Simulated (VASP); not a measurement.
## YNi5: cell size against the level of theory

Aim: relax YNi5 at several levels and hold each cell against experiment. The levels: PBEsol, LDA, PBE, r2SCAN and PBEsol + D3(BJ). The start is a cell from a database of measured crystal structures.

Calculated with VASP 6.6.1; PBEsol, spin-polarised from a ferromagnetic start; plane waves and PAW (Y_sv, Ni), in the first sound run; inputs show where later runs differ.

## 1. Set-up

Before any relaxation, the start is as follows. The structure is hexagonal, space group P6/mmm (No. 191). The conventional cell has a = 4.867 Å, b = 4.867 Å, c = 3.973 Å, α = 90.00°, β = 90.00°, γ = 120.00°. Nearest to Y lie 18 Ni at 2.81 to 3.14 Å. Ni has 9 Ni at 2.43 to 2.81 Å and 3 Y at 2.81 Å nearest. Nearest to Ni lie 8 Ni at 2.43 Å and 4 Y at 3.14 Å. Farther neighbours are not listed.

## 2. Relaxation with PBEsol

The start need not lie at this functional's minimum. ISIF = 3 frees volume, shape and positions, and EDIFFG sets the threshold on forces and stress at which the search stops. PBEsol restores the gradient expansion of exchange and is tuned for the cells of solids.

Input file INCAR:

```
SYSTEM = YNi5
PREC = Accurate
ENCUT = 520
EDIFF = 1E-06
NELM = 100
ISMEAR = -1
SIGMA = 0.05
LREAL = .FALSE.
ALGO = Normal
GGA = PS
NBANDS = 43
ISPIN = 2
MAGMOM = 0 1 1 1 1 1
LASPH = .TRUE.
LMAXMIX = 4
LORBIT = 11
LWAVE = .FALSE.
LCHARG = .FALSE.
KPAR = 2
IBRION = 2
NSW = 60
ISIF = 3
EDIFFG = -0.01
```

Input file POSCAR:

```
YNi5
1.0
    4.8670000000      0.0000000000      0.0000000000
   -2.4335000000      4.2149456402      0.0000000000
    0.0000000000      0.0000000000      3.9730000000
Y Ni
1 5
Direct
    0.0000000000      0.0000000000      0.0000000000
    0.3333333333      0.6666666667      0.0000000000
    0.6666666667      0.3333333333      0.0000000000
    0.5000000000      0.0000000000      0.5000000000
    0.5000000000      0.5000000000      0.5000000000
    0.0000000000      0.5000000000      0.5000000000
```

Input file KPOINTS:

```
Automatic mesh
0
Gamma
5 5 6
0 0 0
```

PAW data sets: Y_sv and Ni (PBE family, release 64).

Command:

```bash
> mpirun -np 2 vasp_std
```

What it wrote:

```text
[banner, memory and clock lines left out]
running    2 mpi-ranks, on    1 nodes
 distrk:  each k-point on    1 cores,    2 groups
 distr:  one band on    1 cores,    1 groups

 POSCAR found type information on POSCAR Y Ni
 POSCAR found :  2 types and       6 ions
|                                                                             |
|               ----> ADVICE to this user running VASP <----                  |
|                                                                             |
|     You enforced a specific xc type in the INCAR file but a different       |
|     [... a line on the potential file left out ...]
|     I HOPE YOU KNOW WHAT YOU ARE DOING!                                     |
|                                                                             |

 LDA part: xc-table for (Slater+PW92), standard interpolation
 POSCAR, INCAR and KPOINTS ok, starting setup
 FFT: planning ... GRIDC
 FFT: planning ... GRID_SOFT
 FFT: planning ... GRID
 WAVECAR not read
 entering main loop
       N       E                     dE             d eps       ncg     rms          rms(c)
DAV:   1     0.466127171207E+03    0.46613E+03   -0.27298E+04  3440   0.189E+03
DAV:   2    -0.520856245722E+01   -0.47134E+03   -0.44897E+03  3440   0.399E+02
DAV:   3    -0.443234553835E+02   -0.39115E+02   -0.36021E+02  3788   0.136E+02
DAV:   4    -0.459973592468E+02   -0.16739E+01   -0.16562E+01  5086   0.238E+01
DAV:   5    -0.460326746493E+02   -0.35315E-01   -0.35278E-01  4435   0.295E+00    0.524E+01
DAV:   6    -0.513763321739E+02   -0.53437E+01   -0.87305E+01  3928   0.126E+02    0.345E+01
DAV:   7    -0.419229845883E+02    0.94533E+01   -0.43589E+01  4105   0.110E+02    0.231E+01
DAV:   8    -0.409255079098E+02    0.99748E+00   -0.11718E+01  4594   0.765E+01    0.226E+01
DAV:   9    -0.395122918739E+02    0.14132E+01   -0.91236E+00  4874   0.428E+01    0.119E+01
DAV:  10    -0.393667159221E+02    0.14558E+00   -0.14872E+00  4567   0.183E+01    0.486E+00
DAV:  11    -0.393804962667E+02   -0.13780E-01   -0.30518E-01  4075   0.631E+00    0.173E+00
DAV:  12    -0.393787053254E+02    0.17909E-02   -0.23113E-02  4542   0.200E+00    0.732E-01
DAV:  13    -0.393804994977E+02   -0.17942E-02   -0.68384E-03  5303   0.149E+00    0.615E-01
DAV:  14    -0.393810926761E+02   -0.59318E-03   -0.19639E-03  4283   0.586E-01    0.477E-01
DAV:  15    -0.393811223181E+02   -0.29642E-04   -0.20678E-04  3775   0.113E-01    0.480E-01
DAV:  16    -0.393819032287E+02   -0.78091E-03   -0.18677E-04  4094   0.259E-01    0.558E-01
DAV:  17    -0.393836605954E+02   -0.17574E-02   -0.10475E-03  4106   0.392E-01    0.916E-01
DAV:  18    -0.393852393729E+02   -0.15788E-02   -0.22502E-03  4625   0.477E-01    0.170E+00
DAV:  19    -0.393858048842E+02   -0.56551E-03   -0.92883E-04  3841   0.234E-01    0.185E+00
DAV:  20    -0.393851426740E+02    0.66221E-03   -0.13662E-04  4500   0.132E-01    0.187E+00
DAV:  21    -0.393846250044E+02    0.51767E-03   -0.96373E-05  4119   0.102E-01    0.187E+00
DAV:  22    -0.393840849466E+02    0.54006E-03   -0.72036E-05  4180   0.922E-02    0.185E+00
DAV:  23    -0.393838221395E+02    0.26281E-03   -0.29529E-05  4461   0.485E-02    0.184E+00
DAV:  24    -0.393831933954E+02    0.62874E-03   -0.85987E-05  4004   0.112E-01    0.185E+00
DAV:  25    -0.393818516594E+02    0.13417E-02   -0.44898E-04  4066   0.246E-01    0.182E+00
DAV:  26    -0.393825102943E+02   -0.65863E-03   -0.13995E-04  3970   0.160E-01    0.185E+00
DAV:  27    -0.393830543570E+02   -0.54406E-03   -0.81922E-05  4161   0.106E-01    0.189E+00
DAV:  28    -0.393795600218E+02    0.34943E-02   -0.30403E-03  3981   0.711E-01    0.171E+00
DAV:  29    -0.393783926736E+02    0.11673E-02   -0.90746E-04  4501   0.269E-01    0.145E+00
DAV:  30    -0.393768124646E+02    0.15802E-02   -0.12931E-03  4127   0.448E-01    0.105E+00
DAV:  31    -0.393774021910E+02   -0.58973E-03   -0.83081E-04  4026   0.359E-01    0.944E-01
DAV:  32    -0.393763395147E+02    0.10627E-02   -0.72476E-03  4010   0.111E+00    0.516E-01
DAV:  33    -0.393762408229E+02    0.98692E-04   -0.72431E-04  3999   0.289E-01    0.438E-01
DAV:  34    -0.393760941549E+02    0.14667E-03   -0.75923E-04  4025   0.326E-01    0.400E-01
DAV:  35    -0.393761902101E+02   -0.96055E-04   -0.69232E-04  4047   0.360E-01    0.211E-01
DAV:  36    -0.393761179137E+02    0.72296E-04   -0.18478E-04  4045   0.142E-01    0.771E-02
DAV:  37    -0.393760738857E+02    0.44028E-04   -0.41510E-04  4041   0.236E-01    0.486E-02
DAV:  38    -0.393760698359E+02    0.40498E-05   -0.62733E-05  3975   0.955E-02    0.469E-02
DAV:  39    -0.393760723475E+02   -0.25116E-05   -0.30185E-06  2962   0.191E-02    0.381E-02
DAV:  40    -0.393760692248E+02    0.31227E-05   -0.10237E-05  3632   0.419E-02    0.276E-02
DAV:  41    -0.393760714639E+02   -0.22391E-05   -0.75434E-06  3514   0.301E-02    0.158E-02
DAV:  42    -0.393760696557E+02    0.18082E-05   -0.53525E-06  2840   0.295E-02    0.502E-03
DAV:  43    -0.393760704411E+02   -0.78532E-06   -0.53182E-06  3144   0.249E-02
   1 F= -.39376070E+02 E0= -.39338515E+02  d E =-.393761E+02  mag=     0.0031
 curvature:   0.00 expect dE= 0.000E+00 dE for cont linesearch  0.000E+00
 trial: gam= 0.00000 g(F)=  0.678E-47 g(S)=  0.300E+00 ort = 0.000E+00 (trialstep = 0.100E+01)
 search vector abs. value=  0.300E+00
 bond charge predicted
       N       E                     dE             d eps       ncg     rms          rms(c)
DAV:   1    -0.486187505194E+02   -0.92427E+01   -0.88187E+01  4168   0.909E+01    0.348E+01
DAV:   2    -0.543206127689E+02   -0.57019E+01   -0.10503E+02  3970   0.133E+02    0.427E+01
DAV:   3    -0.397887416237E+02    0.14532E+02   -0.46303E+01  3986   0.758E+01    0.104E+01
DAV:   4    -0.399338344677E+02   -0.14509E+00   -0.55019E+00  4374   0.430E+01    0.824E+00
DAV:   5    -0.394608626038E+02    0.47297E+00   -0.24035E+00  5072   0.276E+01    0.433E+00
DAV:   6    -0.393923991739E+02    0.68463E-01   -0.37949E-01  5838   0.746E+00    0.386E+00
DAV:   7    -0.393900654905E+02    0.23337E-02   -0.70337E-02  5790   0.208E+00    0.128E+00
DAV:   8    -0.393897520732E+02    0.31342E-03   -0.22867E-02  5486   0.199E+00    0.904E-01
DAV:   9    -0.393891174232E+02    0.63465E-03   -0.36722E-03  4848   0.401E-01    0.321E-01
DAV:  10    -0.393892422197E+02   -0.12480E-03   -0.93650E-04  5126   0.229E-01    0.280E-01
DAV:  11    -0.393892214731E+02    0.20747E-04   -0.24288E-04  5396   0.146E-01    0.387E-02
DAV:  12    -0.393892185864E+02    0.28867E-05   -0.34537E-05  3980   0.392E-02    0.365E-02
DAV:  13    -0.393892178989E+02    0.68749E-06   -0.21687E-06  3144   0.104E-02
   2 F= -.39389218E+02 E0= -.39355259E+02  d E =-.131475E-01  mag=     0.0059
[... from here on, the cycles between the ionic steps are left out ...]
   3 F= -.39458849E+02 E0= -.39423293E+02  d E =-.827789E-01  mag=     0.0229
   4 F= -.39458112E+02 E0= -.39422385E+02  d E =-.820420E-01  mag=     0.0016
   5 F= -.39458619E+02 E0= -.39422965E+02  d E =-.825482E-01  mag=     0.0052
   6 F= -.39458757E+02 E0= -.39423141E+02  d E =-.826867E-01  mag=     0.0185
   7 F= -.39460096E+02 E0= -.39424623E+02  d E =-.133873E-02  mag=     0.0006
   8 F= -.39460301E+02 E0= -.39424898E+02  d E =-.154339E-02  mag=     0.0020
   9 F= -.39460133E+02 E0= -.39424872E+02  d E =0.167049E-03  mag=     0.0128
  10 F= -.39460355E+02 E0= -.39425003E+02  d E =-.541347E-04  mag=    -0.0002
  11 F= -.39460350E+02 E0= -.39424981E+02  d E =-.493051E-04  mag=    -0.0004
 curvature:  -0.11 expect dE=-0.173E-04 dE for cont linesearch -0.160E-04
 ZBRENT: bisectioning
 opt :   0.1126  next Energy=   -39.460379 (dE=-0.787E-04)
 bond charge predicted
       N       E                     dE             d eps       ncg     rms          rms(c)
DAV:   1    -0.394605288313E+02   -0.17901E-03   -0.17254E-03  4063   0.430E-01    0.162E-01
DAV:   2    -0.394607346308E+02   -0.20580E-03   -0.24220E-03  4044   0.593E-01    0.222E-01
DAV:   3    -0.394603494776E+02    0.38515E-03   -0.93089E-04  4014   0.458E-01    0.603E-02
DAV:   4    -0.394603380406E+02    0.11437E-04   -0.16240E-04  4070   0.246E-01    0.257E-02
DAV:   5    -0.394603314487E+02    0.65919E-05   -0.22952E-05  5864   0.611E-02    0.189E-02
DAV:   6    -0.394603315045E+02   -0.55770E-07   -0.17261E-06  2896   0.969E-03
  12 F= -.39460332E+02 E0= -.39424947E+02  d E =-.309759E-04  mag=    -0.0010
 curvature:  -0.21 expect dE=-0.458E-05 dE for cont linesearch -0.316E-05
 trial: gam= 0.00000 g(F)=  0.211E-46 g(S)=  0.222E-04 ort =-0.874E-04 (trialstep = 0.823E+00)
 search vector abs. value=  0.222E-04
 reached required accuracy - stopping structural energy minimisation
```

It took 7.3 min on 2 MPI ranks of AMD EPYC 9R45, shared host; peak memory 0.56 GiB.

Lines that name or quote the potential files are left out of all logs, and their timing lines are given in words.

From OUTCAR (step 2):

```text
ion  position               nearest neighbor table
   1  0.000  0.000  0.000-   2 2.81   3 2.81   2 2.81   3 2.81   3 2.81   2 2.81   5 3.14   6 3.14
                             5 3.14   6 3.14   6 3.14   6 3.14   5 3.14   5 3.14   4 3.14   4 3.14
   2  0.333  0.667  0.000-   4 2.43   4 2.43   6 2.43   6 2.43   5 2.43   5 2.43   3 2.81   1 2.81
                             3 2.81   1 2.81   1 2.81   3 2.81
   3  0.667  0.333  0.000-   4 2.43   4 2.43   6 2.43   6 2.43   5 2.43   5 2.43   2 2.81   1 2.81
                             2 2.81   1 2.81   1 2.81   2 2.81
   4  0.500  0.000  0.500-   2 2.43   3 2.43   2 2.43   3 2.43   5 2.43   6 2.43   5 2.43   6 2.43
                             1 3.14   1 3.14   1 3.14   1 3.14
   5  0.500  0.500  0.500-   2 2.43   3 2.43   2 2.43   3 2.43   4 2.43   4 2.43   6 2.43   6 2.43
                             1 3.14   1 3.14   1 3.14   1 3.14
   6  0.000  0.500  0.500-   2 2.43   3 2.43   2 2.43   3 2.43   4 2.43   4 2.43   5 2.43   5 2.43
                             1 3.14   1 3.14   1 3.14   1 3.14

  LATTYP: Found a hexagonal cell.
 ALAT       =     4.8670000000
 C/A-ratio  =     0.8163139511

 Subroutine GETGRP returns: Found 24 space group operations
 (whereof 24 operations were pure point group operations)

The static configuration has the point symmetry D_6h.

 Found     20 irreducible k-points:

   k-points           NKPTS =     20   k-points in BZ     NKDIM =     20   number of bands    NBANDS=     43

   dimension x,y,z NGX =    36 NGY =   36 NGZ =   30
   dimension x,y,z NGXF=    72 NGYF=   72 NGZF=   60

   ENCUT  =  520.0 eV  38.22 Ry    6.18 a.u.   9.05  9.05  7.39*2*pi/ulx,y,z

   NELECT =      61.0000    total number of electrons

 k-points in reciprocal lattice and weights: Automatic mesh
   0.00000000  0.00000000  0.00000000       0.007
   0.20000000  0.00000000  0.00000000       0.040
   0.40000000  0.00000000  0.00000000       0.040
   0.20000000  0.20000000  0.00000000       0.040
   0.40000000  0.20000000  0.00000000       0.040
   0.00000000  0.00000000  0.16666667       0.013
   0.20000000  0.00000000  0.16666667       0.080
   0.40000000  0.00000000  0.16666667       0.080
   0.20000000  0.20000000  0.16666667       0.080
[...]
0.20000000  0.20000000  0.50000000       0.040
   0.40000000  0.20000000  0.50000000       0.040

 average (electrostatic) potential at core
       1 -31.9060       2 -83.1519       3 -83.1519       4 -83.2760       5 -83.2760
       6 -83.2760

 E-fermi :   7.6436

 spin component 1
 k-point     1 :       0.0000    0.0000    0.0000
  band No.  band energies     occupation
    ...
     23       6.7715      1.00000
     24       6.7715      1.00000
     25       6.8283      1.00000
     26       7.0344      0.99999
     27       7.0344      0.99999
     28       7.8097      0.03481
     29       7.8097      0.03481
     30       7.8540      0.01466
     31       8.9783      0.00000
     32       9.1798      0.00000
    ...

 k-point     2 :       0.2000    0.0000    0.0000
  band No.  band energies     occupation
    ...
     25       6.8078      1.00000
     26       6.9744      1.00000
     27       7.0127      1.00000
     28       7.2154      0.99981
     29       7.4647      0.97285
     30       7.6575      0.43113
     31       7.8089      0.03541
     32       8.8652      0.00000
     33       9.1580      0.00000
     34       9.4954      0.00000
    ...

 k-point     3 :       0.4000    0.0000    0.0000
  band No.  band energies     occupation
    ...
     26       6.7509      1.00000
     27       6.8799      1.00000
     28       6.9317      1.00000
     29       6.9450      1.00000
     30       7.1123      0.99998
     31       7.8077      0.03618
     32       8.1089      0.00009
     33       9.3298      0.00000
     34       9.7809      0.00000
     35      10.5477      0.00000
    ...

 k-point     4 :       0.2000    0.2000    0.0000
  band No.  band energies     occupation
    ...
     26       6.8665      1.00000
     27       6.8681      1.00000
     28       6.8909      1.00000
     29       7.0454      0.99999
     30       7.3926      0.99345
     31       7.8059      0.03750
     32       7.8231      0.02685
     33       9.4781      0.00000
     34       9.8205      0.00000
     35      10.7024      0.00000
    ...

 k-point     5 :       0.4000    0.2000    0.0000
  band No.  band energies     occupation
    ...
     27       6.7891      1.00000
     28       6.8944      1.00000
     29       7.0644      0.99999
     30       7.0778      0.99999
     31       7.5882      0.75200
     32       7.8035      0.03926
     33       9.5088      0.00000
     34      10.1397      0.00000
     35      10.6506      0.00000
     36      10.7934      0.00000
    ...

 k-point     6 :       0.0000    0.0000    0.1667
  band No.  band energies     occupation
    ...
     25       6.8159      1.00000
     26       7.0627      0.99999
     27       7.0627      0.99999
     28       7.4748      0.96693
     29       7.4748      0.96693
     30       7.8142      0.03191
     31       7.8541      0.01464
     32       8.9374      0.00000
     33       9.0110      0.00000
     34       9.0110      0.00000
    ...

  Total        0.0367025      0.0367025      0.0080682      0.0000000     -0.0000000     -0.0000000
  in kB        0.7533760      0.7533760      0.1656117      0.0000000     -0.0000000     -0.0000000
  external PRESSURE =       0.5574546 kB  Pullay stress =       0.0000000 kB

  energy-cutoff  :      520.00
  volume of cell :       78.05
      direct lattice vectors                 reciprocal lattice vectors
     4.818031480  0.000000000  0.000000000     0.207553646  0.119831153  0.000000000
    -2.409015740  4.172537658 -0.000000000    -0.000000000  0.239662307  0.000000000
     0.000000000 -0.000000000  3.882617139    -0.000000000  0.000000000  0.257558230

 POSITION                                       TOTAL-FORCE (eV/Angst)
 -----------------------------------------------------------------------------------
      0.00000      0.00000      0.00000         0.000000      0.000000     -0.000000
     -0.00000      2.78169     -0.00000         0.000000     -0.000000      0.000000
      2.40902      1.39085     -0.00000        -0.000000      0.000000     -0.000000
      2.40902     -0.00000      1.94131         0.000000      0.000000     -0.000000
      1.20451      2.08627      1.94131         0.000000     -0.000000     -0.000000
     -1.20451      2.08627      1.94131         0.000000      0.000000     -0.000000
 -----------------------------------------------------------------------------------
    total drift:                                0.000000      0.000000      0.000000

  FREE ENERGIE OF THE ION-ELECTRON SYSTEM (eV)
  ---------------------------------------------------
  free  energy   TOTEN  =       -39.4603315045 eV

  energy  without entropy=      -39.3895617728  energy(sigma->0) =      -39.42494664

 reached required accuracy - stopping structural energy minimisation

 total charge
# of ion       s       p       d       f       tot
--------------------------------------------------
    1        2.227   6.434   1.050   0.062   9.773
    2        0.555   0.488   8.389   0.000   9.431
    3        0.555   0.488   8.389   0.000   9.431
    4        0.554   0.511   8.343   0.000   9.408
    5        0.554   0.511   8.343   0.000   9.408
    6        0.554   0.511   8.343   0.000   9.408
--------------------------------------------------
tot          4.999   8.943  42.856   0.062  56.860

 magnetization (x)
# of ion       s       p       d       f       tot
--------------------------------------------------
    1        0.000   0.000   0.000   0.000   0.000
    2        0.000   0.000  -0.000   0.000  -0.000
    3        0.000   0.000  -0.000   0.000  -0.000
    4        0.000   0.000  -0.000   0.000  -0.000
    5        0.000   0.000  -0.000   0.000  -0.000
    6        0.000   0.000  -0.000   0.000  -0.000
--------------------------------------------------
tot          0.000   0.000  -0.001   0.000  -0.001

[... 6 further parts left out ...]
```

CONTCAR:

```
YNi5
   1.00000000000000
     4.8180314798665869    0.0000000000000000    0.0000000000000000
    -2.4090157399332934    4.1725376577793059   -0.0000000000000000
     0.0000000000000000   -0.0000000000000000    3.8826171394098106
  Y               Ni
     1     5
Direct
     0.0000000000000000    0.0000000000000000    0.0000000000000000
     0.3333333332999970    0.6666666667000030    0.0000000000000000
     0.6666666667000030    0.3333333332999970    0.0000000000000000
     0.5000000000000000    0.0000000000000000    0.5000000000000000
     0.5000000000000000    0.5000000000000000    0.5000000000000000
     0.0000000000000000    0.5000000000000000    0.5000000000000000
```

The moments of the start collapse, so the state is non-magnetic; other starts or orders were not tried. The k-mesh is coarse for a metal. The PAW data sets were made with PBE, which is usual practice but a small mismatch for other functionals. The run keeps the 24 symmetry operations of its start, so it cannot find a distortion of lower symmetry.

Step by step:

```
step  energy less that of the first step (eV)  largest force (eV/Å)  pressure (GPa)  volume (Å³)
   1                                   0.0000                0.0000           -6.81        81.50
   2                                  -0.0131                0.0000            7.67        74.87
   3                                  -0.0828                0.0000            0.83        77.92
   4                                  -0.0820                0.0000           -0.49        78.23
   5                                  -0.0825                0.0000           -0.10        78.09
   6                                  -0.0827                0.0000           -0.21        78.02
   7                                  -0.0840                0.0000           -0.15        78.06
   8                                  -0.0842                0.0000           -0.29        78.08
   9                                  -0.0841                0.0000            0.44        77.82
  10                                  -0.0843                0.0000            0.17        77.99
  11                                  -0.0843                0.0000            0.16        78.02
  12                                  -0.0843                0.0000            0.06        78.05
```

```
conventional cell, symmetrised  before  after  change
                         a (Å)   4.867  4.818  -1.0 %
                         b (Å)   4.867  4.818  -1.0 %
                         c (Å)   3.973  3.883  -2.3 %
              volume (Å³/atom)   13.58  13.01  -4.2 %
```

Final coordinates:

```
Y Ni
1.0
     4.81803    0.00000    0.00000
    -2.40902    4.17254    0.00000
     0.00000    0.00000    3.88262
Y Ni
1 5
Cartesian
  0.0000 0.0000 0.0000
  0.0000 2.7817 0.0000
  2.4090 1.3908 0.0000
  2.4090 0.0000 1.9413
  1.2045 2.0863 1.9413
  -1.2045 2.0863 1.9413
```

This step gave:

| Item | Value |
| --- | --- |
| electrons | 61 |
| bands | 43 |
| irreducible k-points | 20 |
| symmetry operations | 24 |
| free energy (TOTEN) | -39.46 eV |
| energy at zero smearing | -39.42 eV |
| Fermi energy | 7.644 eV |
| pressure | 0.05575 GPa |
| moment of the cell, from the last line of the log | 0 μB |
| metallic | yes |
| SCF cycles over all ionic steps | 147 |

[end of part 1 of 4]

[Lines on the potential files, build, host, timing and source positions are cut from VASP's logs without a mark.]

[Logs are printed without paths, hosts, clocks, repeated set-up lines and the standing remarks that a program may print on its own settings, such as how far it seeks lower states.]

[Hosts, paths, dates, database ids (printed as entryN), source tags and the programs' standing remarks are cut or masked in the printed files.]

[A measured line is paired with the nearest computed mode of its activity, which favours agreement.]

[In band tables of VASP the shares of atoms and orbitals are scaled to a sum of 1 inside the atoms' spheres.]
